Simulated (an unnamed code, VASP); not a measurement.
# GaS: VASP beside the unnamed code, part 2 of 2

Aim: how closely do two programs agree when they are given the same cell, functional and k mesh? The cell is taken from a series of runs on this material, whose earlier steps may have relaxed, scaled, displaced or heated it; both programs get it as it stands.

VASP 6.6.1 and the unnamed code.

So far: The starting structure; VASP: G0W0 gap, PBE.

## Step 3: unnamed code: G0W0 gap, PBE

Level of this step: the unnamed code beside VASP: G0W0 on Kohn-Sham DFT, plane waves, PBE (unnamed code).

The unnamed code runs on its default PAW (the set named soft_2) files.

The same cell, functional and mesh now go to the unnamed code, which takes its cutoff from its data sets.

input.yaml

```yaml
crystal:
  lattice:
    - [3.5918165032, 0.0, 0.0]
    - [-1.7959082516, 3.1106043375, 0.0]
    - [0.0, 0.0, 15.4410591402]
  atoms:
    - { symbol: Ga, position: [0.3333333333, 0.6666666667, 0.1707335621] }
    - { symbol: Ga, position: [0.6666666667, 0.3333333333, 0.6707335621] }
    - { symbol: Ga, position: [0.3333333333, 0.6666666667, 0.3292664379] }
    - { symbol: Ga, position: [0.6666666667, 0.3333333333, 0.8292664379] }
    - { symbol: S, position: [0.3333333333, 0.6666666667, 0.6003282895] }
    - { symbol: S, position: [0.6666666667, 0.3333333333, 0.1003282895] }
    - { symbol: S, position: [0.3333333333, 0.6666666667, 0.8996717105] }
    - { symbol: S, position: [0.6666666667, 0.3333333333, 0.3996717105] }
kpoints:
  mp_grid: { grid: [6, 6, 2] }
hamiltonian:
  xc: pbe
scf:
  occupations: { method: fixed }
gw:
  n_empty_bands: 594
  ecut_chi: 132
  qp_bands: [v2, c2]
  qp_kpoints: band_edges
  screening: { model: contour_deformation }
```

Command:

```bash
$ dft run input.yaml --threads 3 --pin off --max-ram 92160MiB --backend cuda --events-out ev --progress --plain --runs-dir out --devices 1 --max-vram 13GiB
```

Numbers of over 12 decimals in the logs are rounded to 6 here.

What it wrote:

```text
GPUs: using 1 of 1 available (devices: 1).
Engine: dft, x86_64-unknown-linux-gnu
Pseudopotentials: kind: paw
Pseudopotential: Ga, paw, valence charge 13, recommended cutoff 420 eV (normal), Ga.paw
Pseudopotential: S, paw, valence charge 6, recommended cutoff 420 eV (normal), S.paw
Functional definition: PBE
  parameter kappa = 0.804
  parameter beta = 0.066725
  exchange = pbe_x(kappa = kappa, mu = beta*pi^2/3)
  correlation = pbe_c(beta = beta)
device memory: the entry about to start is reckoned to put 2.7 GiB on a device that reports 45.8 GiB free (of which the cap on the GPU budget leaves the run 13.0 GiB)
GPU FFT provider: cuFFT
GPU libraries: cuBLAS 13.8.2, cuFFT 12.4.0, cuSOLVER 12.3.4
Crystal: 8 atoms, lattice volume = 172.519 Å³
Basis set: ecut = 420 eV, 3351 PW (Γ)
Bands: 46, of which v1, the nominal top of the filled ones, is band 38 counted from 1 (37 counted from 0)
Symmetry: 24 space group operations
Space group: P63/mmc (ITA 194), of the structure as read, at distance tolerance 5.6e-5 Å
k-points: 14 of 72
Non-local potential: Ga, projectors of the file, l = 0: 2, l = 1: 2, l = 2: 3, l = 3: 1
Non-local potential: S, projectors of the file, l = 0: 2, l = 1: 2, l = 2: 2
PAW form: soft (Blöchl's): semilocal exchange-correlation on the pseudo side does not see the compensation charge
PAW one-centre angular grid: Ga, 590 points (default); XC on 64 Gauss nodes
PAW one-centre angular grid: S, 110 points (default); XC on 64 Gauss nodes
Initial density: superposition of atomic densities (neutral atoms: chi_scale 0, normalization atom), corrected by the library's trained network
Initial wavefunctions: pseudopotential atomic-orbital guess
GPU buffer pool allocated for 67500 grid points (all kernels)
GPU transforms: local potential and band sums: pruned to the plane-wave sphere, on 25×25×108
Functional: x = pbe(κ = 0.804, μ = 0.219515), c = pbe(β = 0.066725)
SCF iter   1: F=—  HF=-18745.461805 eV  |F-HF|=—  |Δ(HF+E_count)|=         —  Δρ=1.20e-3  dr2=1.97e-3  ethr=1.77e-3  ⟨swp⟩=4.4  Hψ=2100  notcnv=0  defer=73
preconditioner: auto → Resta (q_TF=auto, 2.380 Å⁻¹)  ε∞=4.0  [insulator: Δε(μ)=1.545 eV  Ē_g=14.158 eV  n_scr=52 (ndim 8)  ℏωp=24.6 eV  f_vac=0.033  ε∞_Penn≈4.0]
SCF iter   2: F=—  HF=-18745.461826 eV  |F-HF|=—  |Δ(HF+E_count)|=   2.10e-5  Δρ=6.44e-4  dr2=5.30e-4  ethr=2.59e-6  ⟨swp⟩=2.1  Hψ=1317  notcnv=0  defer=84
SCF iter   3: F=—  HF=-18745.462240 eV  |F-HF|=—  |Δ(HF+E_count)|=   4.14e-4  Δρ=2.05e-4  dr2=4.45e-5  ethr=6.97e-7  ⟨swp⟩=2.0  Hψ=1151  notcnv=0  defer=84
SCF iter   4: F=—  HF=-18745.462211 eV  |F-HF|=—  |Δ(HF+E_count)|=   2.84e-5  Δρ=6.76e-5  dr2=5.95e-6  ethr=5.86e-8  ⟨swp⟩=2.0  Hψ=1123  notcnv=0  defer=56
SCF iter   5: F=—  HF=-18745.462218 eV  |F-HF|=—  |Δ(HF+E_count)|=   6.38e-6  Δρ=1.80e-5  dr2=8.48e-7  ethr=7.82e-9  ⟨swp⟩=2.0  Hψ=811  notcnv=0  defer=56
SCF iter   6: F=—  HF=-18745.462219 eV  |F-HF|=—  |Δ(HF+E_count)|=   8.90e-7  Δρ=7.25e-6  dr2=1.42e-7  ethr=1.12e-9  ⟨swp⟩=2.0  Hψ=819  notcnv=0  defer=56
SCF iter   7: F=-18745.462219 eV  HF=-18745.462219 eV  |F-HF|=9.87e-9  |Δ(HF+E_count)|=   1.61e-7  Δρ=2.75e-6  dr2=1.84e-8  ethr=1.32e-10  ⟨swp⟩=9.4  Hψ=2189  notcnv=0
SCF 1 converged in 7 iterations: F = -18745.462219 eV  dr2 = 1.84e-8
  greatest PAW one-centre occupation: 0.995 electrons in one spin orbital (limit 2), on the Ga atom at site 3 (counted from 0), in its partial waves of l = 2
device memory: the entry about to start is reckoned to put 3.3 GiB (of the 3.4 GiB reckoned in all, the device holds 0.1 GiB already) on a device that reports 45.8 GiB free (of which the cap on the GPU budget leaves the run 13.0 GiB)
NSCF: frozen V_eff on 14 k-points
the band table was solved once the SCF had ended and its energy, with any forces and stress, was formed, with the checks that follow a solve (2401 applications of the Hamiltonian). They found nothing against the state; the energy, forces and stress were not computed again (output.eigenvalues in the input reference)
device memory: the entry about to start is reckoned to put 5.9 GiB on a device that reports 46.6 GiB free (of which the cap on the GPU budget leaves the run 13.0 GiB)
NSCF: frozen V_eff on 14 k-points
G₀W₀ screening: q 1/14
[... further progress lines ...]
SCF converged after 7 iterations
Free energy (F): -18745.462219 eV
Harris-Foulkes:  -18745.462219 eV  (|F-HF|=9.87e-9)
Internal energy: -18745.462219 eV  (E = F + TS)
E sigma→0 (E₀):  -18745.462219 eV
Fermi energy:    6.352503 eV
--- Per-component energies (eV) ---
  E_band       = -315.691732
  E_kinetic    = 888.842716
  E_local      = -10020.674844  (includes V_loc(G=0)·N_el)
  E_nonlocal   = 1815.234306
  E_hartree    = 4624.541264
  E_xc         = -663.742212
  E_vxc        = -580.278009  (∫ρ·V_xc dr)
  E_paw        = -10358.508302  (= ΣΔE_a)
  E_vpaw       = -1667.895445  (= ΣTr[D̂ρ^β])
  E_aug_tail   = -0.000458  (compensation charges beyond the density's cutoff)
  E_ewald      = -5031.154689
  E_smearing   = -0.000000  (= −TS)
  E_closure    = 0.000000  (closes the sum)
  Σ components = -18745.462219   (vs F -18745.462219, Δ=0.00e0)
--- Band table (eV; the first three rows and the last of 14) ---
  k-point 0: bands = [... 34 lower, 4.8977, 4.9286, 4.9286, 6.3525, 7.9913, 8.6799, 9.1726, 9.3860, ... 4 higher]
  k-point 1: bands = [... 34 lower, 4.8972, 4.8972, 5.6271, 5.6271, 8.4256, 8.4256, 9.2615, 9.2615, ... 4 higher]
  k-point 2: bands = [... 34 lower, 4.4489, 4.5936, 5.2725, 6.1266, 9.0874, 9.3510, 9.4086, 9.6902, ... 4 higher]
  k-point 13: bands = [... 34 lower, 3.7980, 3.7980, 4.4860, 4.4860, 8.3247, 8.3247, 9.4556, 9.4556, ... 4 higher]
--- G₀W₀: contour deformation, 7 samples at zero and on the imaginary axis and 1 off it, 72 q-points, 594 empty bands' worth ---
  eigenvalues of the whole cell's RPA ε∞ on this k-mesh (on a slab, of 1 + 4πα/V) = 5.2819, 6.8241, 6.8241; static W/v taken at q = 0 is 0.150681
  gw.qp_kpoints: band_edges: 11 of 14 stored k-points solved, in 1 pass; an edge of the gap read off the rows below is read off those points alone
    valence top: of the k-points left out ik 9 came nearest to being solved in a further pass, in band 38 (counted from 1, as in the quasiparticle table): it holds the edge there only if its correction is more favourable than any solved in that band by at least 0.845 eV; those differ by 0.139 eV
    conduction bottom: of the k-points left out ik 10 came nearest to being solved in a further pass, in band 39 (counted from 1, as in the quasiparticle table): it holds the edge there only if its correction is more favourable than any solved in that band by at least 0.695 eV; those differ by 0.391 eV
    ik  band        ε_KS         Σx   Σc(E_QP)       V_xc       Z   E_QP_lin       E_QP  E_QP is
     0    37      4.9286   -19.2409     1.9591   -16.5883  0.7573     4.2284     4.2351  root
     0    38      6.3525   -17.6214     1.3531   -15.5913  0.7645     5.6706     5.6755  root
     0    39      7.9913   -10.4340    -3.9132   -14.7497  0.7896     8.3953     8.3938  root
     0    40      8.6799   -10.5209    -4.0824   -15.0571  0.7802     9.1362     9.1338  root
     1    37      5.6271   -16.8249     1.4133   -14.7101  0.7632     4.9188     4.9255  root
     1    38      5.6271   -16.8249     1.4133   -14.7101  0.7632     4.9188     4.9255  root
     1    39      8.4256   -10.8009    -3.9115   -15.1244  0.7827     8.8394     8.8377  root
     1    40      8.4256   -10.8009    -3.9115   -15.1244  0.7827     8.8394     8.8377  root
     2    37      5.2725   -16.4959     1.6356   -14.0797  0.7625     4.4825     4.4919  root
     2    38      6.1266   -17.5230     1.4364   -15.3889  0.7640     5.4232     5.4289  root
     2    39      9.0874   -10.7686    -4.1361   -15.3917  0.7768     9.5773     9.5744  root
     2    40      9.3510   -10.6955    -4.2543   -15.4756  0.7720     9.8808     9.8769  root
     3    37      5.7646   -17.1910     1.5267   -14.9369  0.7632     5.0304     5.0372  root
     3    38      5.7646   -17.1910     1.5267   -14.9369  0.7632     5.0304     5.0372  root
     3    39      9.2007   -10.4936    -4.1662   -15.1435  0.7762     9.6873     9.6843  root
     3    40      9.2007   -10.4936    -4.1662   -15.1435  0.7762     9.6873     9.6843  root
     4    37      5.1242   -16.6086     1.6155   -14.2378  0.7614     4.3602     4.3690  root
     4    38      5.2240   -16.8260     1.5960   -14.4600  0.7633     4.4456     4.4540  root
     4    39      8.1471    -7.5091    -3.7293   -11.4157  0.7966     8.3247     8.3243  root
     4    40      8.6338    -9.5464    -3.9783   -13.9655  0.7854     9.0767     9.0746  root
     5    37      5.1881   -16.7674     1.6118   -14.3967  0.7620     4.4208     4.4292  root
     5    38      5.1881   -16.7674     1.6118   -14.3967  0.7620     4.4208     4.4292  root
     5    39      8.3920    -7.8825    -3.7779   -11.8694  0.7927     8.6015     8.6010  root
     5    40      8.3920    -7.8825    -3.7779   -11.8694  0.7927     8.6015     8.6010  root
[...]
12    37      4.3487   -16.1383     1.6536   -13.6683  0.7645     3.5216     3.5323  root
    12    38      4.3487   -16.1383     1.6536   -13.6683  0.7645     3.5216     3.5323  root
    12    39      8.0958    -7.0007    -3.5192   -10.6162  0.7954     8.1921     8.1919  root
    12    40      8.6215    -7.7487    -3.6580   -11.5510  0.7872     8.7660     8.7657  root
    13    37      4.4860   -16.8423     1.8201   -14.2266  0.7585     3.6799     3.6903  root
    13    38      4.4860   -16.8423     1.8201   -14.2266  0.7585     3.6799     3.6903  root
    13    39      8.3247    -7.2758    -3.5786   -10.9700  0.7923     8.4405     8.4403  root
    13    40      8.3247    -7.2758    -3.5786   -10.9700  0.7923     8.4405     8.4403  root
```

It took 59 s on 1 × NVIDIA H100 80GB HBM3 (shared by up to 6 runs) with 3 threads of AMD EPYC 7R13 (Zen 3), shared host; peak memory 2.5 GiB.

In the SCF lines HF is the Harris–Foulkes energy and dr2 the Hartree energy of the density residual, in eV; the loop may stop once dr2 is under the threshold and the program's other checks hold. Hψ counts applications of the Hamiltonian.

## Step 4: Comparison

Known differences besides the potentials themselves: fixed occupations in the unnamed code, narrow Gaussian smearing in VASP; the cutoff is 420 eV in the unnamed code and 430 eV in VASP; VASP leaves aspherical gradient terms in its spheres out (LASPH is not set), the unnamed code keeps them; the unnamed code integrates over frequency by contour deformation, VASP on a grid of NOMEGA points; the unnamed code's G0W0 levels solve the quasiparticle equation, VASP's are linearised. Total energies have different zeros and are not compared.

Compared:

```tsv
quantity	unnamed code	VASP	difference
G0W0 gap on the mesh (eV)	2.37	2.37	-0.01
Kohn-Sham gap under it (eV)	1.55	1.54	+0.01
```

## Step 5: Summary of results

```
difference in G0W0 gap on the mesh (G0W0 gap, PBE) : -0.0084 eV
```

**Reading.** The difference in G0W0 gap on the mesh is -0.0084 eV (G0W0 gap, PBE). Such differences can come from data sets, numerical settings and the points named under the comparisons, not from the functional's error against experiment.

[Lines on the potential files, build, host, timing and source positions are cut from VASP's logs without a mark.]

[Logs are printed without paths, hosts, clocks, repeated set-up lines and the standing remarks that a program may print on its own settings, such as how far it seeks lower states.]

[Hosts, paths, dates, database ids (printed as entryN), source tags and the programs' standing remarks are cut or masked in the printed files.]

[VASP runs that did not converge can be left out without a line of their own.]
